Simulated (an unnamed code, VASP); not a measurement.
# Cross-check of HfN between VASP and the unnamed code

Wanted: the spread between two codes on one cell, functional and k mesh. The cell is taken from a series of runs on this material, whose earlier steps may have relaxed, scaled, displaced or heated it; both programs get it as it stands.

Program: the unnamed code. Level of theory: plane waves, with VASP 6.6.1 beside it; LDA. Results are calculated unless marked as measured.

### 1. The structure

It takes space group I4/mmm (No. 139, tetragonal). Conventional cell: a = 3.096 Å, b = 3.096 Å, c = 4.497 Å, α = 90.00°, β = 90.00°, γ = 90.00°. N has 6 Hf at 2.19 to 2.25 Å nearest. Nearest to Hf lie 6 N at 2.19 to 2.25 Å. Farther neighbours and most contacts between anions are not listed.

Coordinates:

```
N Hf
1.0
     0.00000    2.18939    2.24871
     2.18939    0.00000    2.24871
     2.18939    2.18939    0.00000
N Hf
1 1
Cartesian
  2.1894 2.1894 2.2487
  0.0000 0.0000 0.0000
```

### 2. The unnamed code: zone-centre phonons, LDA

The unnamed code runs on its PAW soft_1 files.

Second derivatives magnify differences that forces hide, and they need a tight electronic threshold.

input.yaml reads:

```yaml
crystal:
  lattice:
    - [0.0, 2.1893878699, 2.2487095774]
    - [2.1893878699, 0.0, 2.2487095774]
    - [2.1893878699, 2.1893878699, 0.0]
  atoms:
    - { symbol: "N", position: [0.5, 0.5, 0.5] }
    - { symbol: Hf, position: [0.0, 0.0, 0.0] }
kpoints:
  mp_grid: { grid: [16, 16, 16] }
hamiltonian:
  xc: lda
  pseudopotentials: { kind: paw, paw: { folder: soft_1 }, xc_functional: pbe }
scf:
  occupations: { method: methfessel_paxton, width: 0.2 }
output:
  eigenvalues: true
phonons:
  method: dfpt
```

Launch:

```sh
$ dft run input.yaml --threads 4 --pin off --max-ram 10240MiB --backend cpu --events-out ev --progress --plain --runs-dir out
```

Numbers of over 12 decimals in the logs are rounded to 6 here.

Output:

```text
zone centre: on kpoints.mp_grid the ground state, and the responses unless they are solved on pairs of k-points, stand on 621 of the mesh's 4096 k-points, reduced under 8 symmetry operations, with k and −k counted as one. Each operation leaves every solved displacement unchanged or reverses it
Engine: dft, x86_64-unknown-linux-gnu
Pseudopotentials: kind: paw
Pseudopotential: N, paw, valence charge 5, recommended cutoff 420 eV (normal), soft_1/N.paw
Pseudopotential: Hf, paw, valence charge 26, recommended cutoff 420 eV (normal), soft_1/Hf.paw
Functional definition: SPW92
  exchange = slater_x
  correlation = pw_c
Crystal: 2 atoms, lattice volume = 21.558 Å³
Basis set: ecut = 420 eV, 411 PW (Γ), exchange–correlation on 48×48×48 points (8 copies of the dense FFT grid, shifted against one another)
Bands: 20, of which v1, the nominal top of the filled ones, is band 16 counted from 1 (15 counted from 0)
Symmetry: 16 space group operations
k-points: 621 of 4096 (irreducible under 8 space group operations)
Non-local potential: N, projectors of the file, l = 0: 2, l = 1: 2, l = 2: 1
Non-local potential: Hf, projectors of the file, l = 0: 3, l = 1: 2, l = 2: 2, l = 3: 3
PAW form: soft (Blöchl's): semilocal exchange-correlation on the pseudo side does not see the compensation charge
PAW frozen core: N, regenerated for the run's functional, and the local potential with it (the file was generated under x = pbe(κ = 0.804, μ = 0.219515), c = pbe(β = 0.066725))
PAW frozen core: Hf, regenerated for the run's functional, and the local potential with it (the file was generated under x = pbe(κ = 0.804, μ = 0.219515), c = pbe(β = 0.066725))
PAW one-centre angular grid: N, 110 points (default); XC on 64 Gauss nodes
PAW one-centre angular grid: Hf, 590 points (default); XC on 64 Gauss nodes
Initial density: superposition of atomic densities (chi_scale 0.1, normalization cell, long waves kept (reshape's long-wave potential 0.00 eV rms))
Initial wavefunctions: pseudopotential atomic-orbital guess
Functional: x = slater, c = lda
SCF iter   1: F=—  HF=-15855.312043 eV  |F-HF|=—  |Δ(HF+E_count)|=         —  Δρ=4.95e-2  dr2=3.59e-1  ethr=3.10e-3  ⟨swp⟩=4.8  Hψ=52932  notcnv=0
preconditioner: auto → Kerker (q_TF=auto, 2.899 Å⁻¹)  [metal: Δε(μ)=0.009 eV  Ē_g=19.367 eV  σ=0.200 eV  W_gap=0.04  n_scr=14 (ndim 8)  ℏωp=43.1 eV  f_vac=0.000  D(μ)=0.56/eV (n_scr^D=0)]
SCF iter   2: F=—  HF=-15855.251671 eV  |F-HF|=—  |Δ(HF+E_count)|=   6.04e-2  S|Δr|=    0.00e0  Δρ=2.86e-2  dr2=8.31e-2  ethr=1.16e-3  ⟨swp⟩=1.3  Hψ=17702  notcnv=0  defer=20
SCF iter   3: F=—  HF=-15855.234890 eV  |F-HF|=—  |Δ(HF+E_count)|=   1.68e-2  S|Δr|=    0.00e0  Δρ=8.43e-3  dr2=1.05e-2  ethr=2.68e-4  ⟨swp⟩=1.0  Hψ=12300  notcnv=0  defer=20
SCF iter   4: F=—  HF=-15855.232100 eV  |F-HF|=—  |Δ(HF+E_count)|=   2.79e-3  S|Δr|=    0.00e0  Δρ=1.55e-3  dr2=3.67e-4  ethr=3.40e-5  ⟨swp⟩=1.7  Hψ=17718  notcnv=0  defer=20
SCF iter   5: F=—  HF=-15855.232196 eV  |F-HF|=—  |Δ(HF+E_count)|=   9.55e-5  S|Δr|=    0.00e0  Δρ=3.50e-4  dr2=2.31e-5  ethr=1.18e-6  ⟨swp⟩=2.2  Hψ=20443  notcnv=0  defer=20
SCF iter   6: F=—  HF=-15855.232119 eV  |F-HF|=—  |Δ(HF+E_count)|=   7.70e-5  S|Δr|=    0.00e0  Δρ=3.61e-4  dr2=1.37e-5  ethr=7.46e-8  ⟨swp⟩=3.0  Hψ=25461  notcnv=0  defer=20
SCF iter   7: F=—  HF=-15855.232116 eV  |F-HF|=—  |Δ(HF+E_count)|=   2.43e-6  S|Δr|=    0.00e0  Δρ=7.10e-5  dr2=6.45e-7  ethr=4.42e-8  ⟨swp⟩=2.1  Hψ=19980  notcnv=0  defer=22
SCF iter   8: F=—  HF=-15855.232113 eV  |F-HF|=—  |Δ(HF+E_count)|=   3.22e-6  S|Δr|=    0.00e0  Δρ=1.83e-5  dr2=6.16e-8  ethr=2.08e-9  ⟨swp⟩=2.1  Hψ=22100  notcnv=0  defer=33
SCF iter   9: F=—  HF=-15855.232113 eV  |F-HF|=—  |Δ(HF+E_count)|=   2.14e-8  S|Δr|=    0.00e0  Δρ=3.34e-6  dr2=1.54e-9  ethr=1.99e-10  ⟨swp⟩=2.1  Hψ=19664  notcnv=0  defer=32
SCF iter  10: F=—  HF=-15855.232113 eV  |F-HF|=—  |Δ(HF+E_count)|=  3.11e-10  S|Δr|=    0.00e0  Δρ=6.02e-7  dr2=5.44e-11  ethr=4.96e-12  ⟨swp⟩=2.1  Hψ=22202  notcnv=0  defer=32
SCF iter  11: F=-15855.232113 eV  HF=-15855.232113 eV  |F-HF|=7.28e-12  |Δ(HF+E_count)|=  7.28e-12  S|Δr|=    0.00e0  Δρ=5.67e-8  dr2=4.88e-13  ethr=1.00e-12  ⟨swp⟩=7.5  Hψ=65921  notcnv=0
SCF 1 converged in 11 iterations: F = -15855.232113 eV  dr2 = 4.88e-13
  Residual-converged pass: ⟨swp⟩=1.0  Hψ=14906  notcnv=0  max |occ|·‖R‖ = 7.1e-9 eV (tolerance 1.0e-8 eV)  dr2=4.88e-13  dr2_onsite=1.56e-14  max |Δocc| = 1.6e-10
  greatest PAW one-centre occupation: 0.998 electrons in one spin orbital (limit 2), on the Hf atom at site 1 (counted from 0), in its partial waves of l = 3
DFPT response loops at Γ: preconditioner auto → Kerker (q_TF=auto, 2.899 Å⁻¹) (partly filled bands, converged f_vac=0.000); β = 1.00, the filter's whole step (`scf.mixing.beta` (0.50) is not read by the response loops under this deck's `scf.mixing.preconditioner`; to damp them name `kerker` or `kerker_dos`, under which they read `scf.mixing.beta`, and type it under 1.00, their step now; both keys bind the ground state too); Broyden in place of MSR1
SCF converged after 11 iterations
Stability not checked: this state was not tested for a lower state beside it, because cold or Methfessel-Paxton smearing, or corrected tetrahedra, fill the levels in a way that the test cannot read (fill_not_monotonic; see scf.lower_state_search)
Free energy (F): -15855.232113 eV
Harris-Foulkes:  -15855.232113 eV  (|F-HF|=7.28e-12)
Internal energy: -15855.231841 eV  (E = F + TS)
E sigma→0 (E₀):  -15855.232045 eV
Entropy (-TS):   -0.000272 eV (-0.136 meV/atom)
Fermi energy:    23.358993 eV
Step filling:    the computed levels leave a gap of 0.0060 eV = 0.0 smearing widths at the electron count; against every level under it full and every level over it empty, smearing changes F+E_penalty+E_count by -0.212 meV and its σ→0 estimate by -0.144 meV
--- Per-component energies (eV) ---
  E_band       = 169.404376
  E_kinetic    = 544.744725
  E_local      = -5766.311278  (includes V_loc(G=0)·N_el)
  E_nonlocal   = 111.887332
  E_hartree    = 2853.376755
  E_xc         = -326.416709
  E_vxc        = -334.181959  (∫ρ·V_xc dr)
  E_paw        = -7576.210640  (= ΣΔE_a)
  E_vpaw       = -93.488918  (= ΣTr[D̂ρ^β])
  E_aug_tail   = 0.001014  (compensation charges beyond the density's cutoff)
  E_ewald      = -5698.840172
  E_core_change = 2.537132  (= ΣΔE_core)
  E_smearing   = -0.000272  (= −TS)
  E_closure    = 0.000000  (closes the sum)
  Σ components = -15855.232113   (vs F -15855.232113, Δ=0.00e0)
--- Band table (eV; the first three rows and the last of 621) ---
  k-point 0: bands = [... 12 lower, 20.3157, 20.4801, 20.4801, 22.6687, 22.9929, 22.9929, 24.8919, 25.6004]
  k-point 1: bands = [... 12 lower, 19.9521, 20.1313, 20.2024, 22.8469, 23.1292, 23.1343, 25.2251, 25.9528]
  k-point 2: bands = [... 12 lower, 19.0295, 19.4705, 19.5681, 23.2268, 23.4220, 23.5041, 26.0713, 26.8541]
  k-point 620: bands = [... 12 lower, 17.8159, 19.2373, 19.8580, 19.8580, 27.7209, 29.3175, 29.3175, 29.7893]
--- Phonons (Γ-DFPT): 4 representative perturbations + reference, on 621 of 4096 k-points (Σ response iterations 12) ---
  k mesh reduced under 8 symmetry operations, with k and −k counted as one. Each operation leaves every solved displacement unchanged or reverses it
  ASR residual: 2.584e-5 → 0.000e0 eV/Å²; symmetrization residual: 1.893e-6 eV/Å²
  ASR residual per site (eV/Å²): 5.49e-6 2.58e-5
  Γ frequencies (cm⁻¹): 0.00 0.00 0.00 489.27 576.17 576.17
  non-analytic LO–TO correction: not included (Born effective charges unavailable; polar crystals: no LO–TO splitting at Γ)
```

Wall time 71 s (4 threads of Intel Xeon at 2.50GHz (Skylake/Cascade Lake), shared host); peak memory 1.1 GiB.

Reading the cycles: dr2 is the Hartree energy of the density residual (eV), the measure of convergence; HF is the Harris–Foulkes estimate of the energy, which meets the free energy F at convergence.

(Part 1 of 2 ends here.)

[Lines on the potential files, build, host, timing and source positions are cut from VASP's logs without a mark.]

[Logs are printed without paths, hosts, clocks, repeated set-up lines and the standing remarks that a program may print on its own settings, such as how far it seeks lower states.]

[Hosts, paths, dates, database ids (printed as entryN), source tags and the programs' standing remarks are cut or masked in the printed files.]

[VASP runs that did not converge can be left out without a line of their own.]
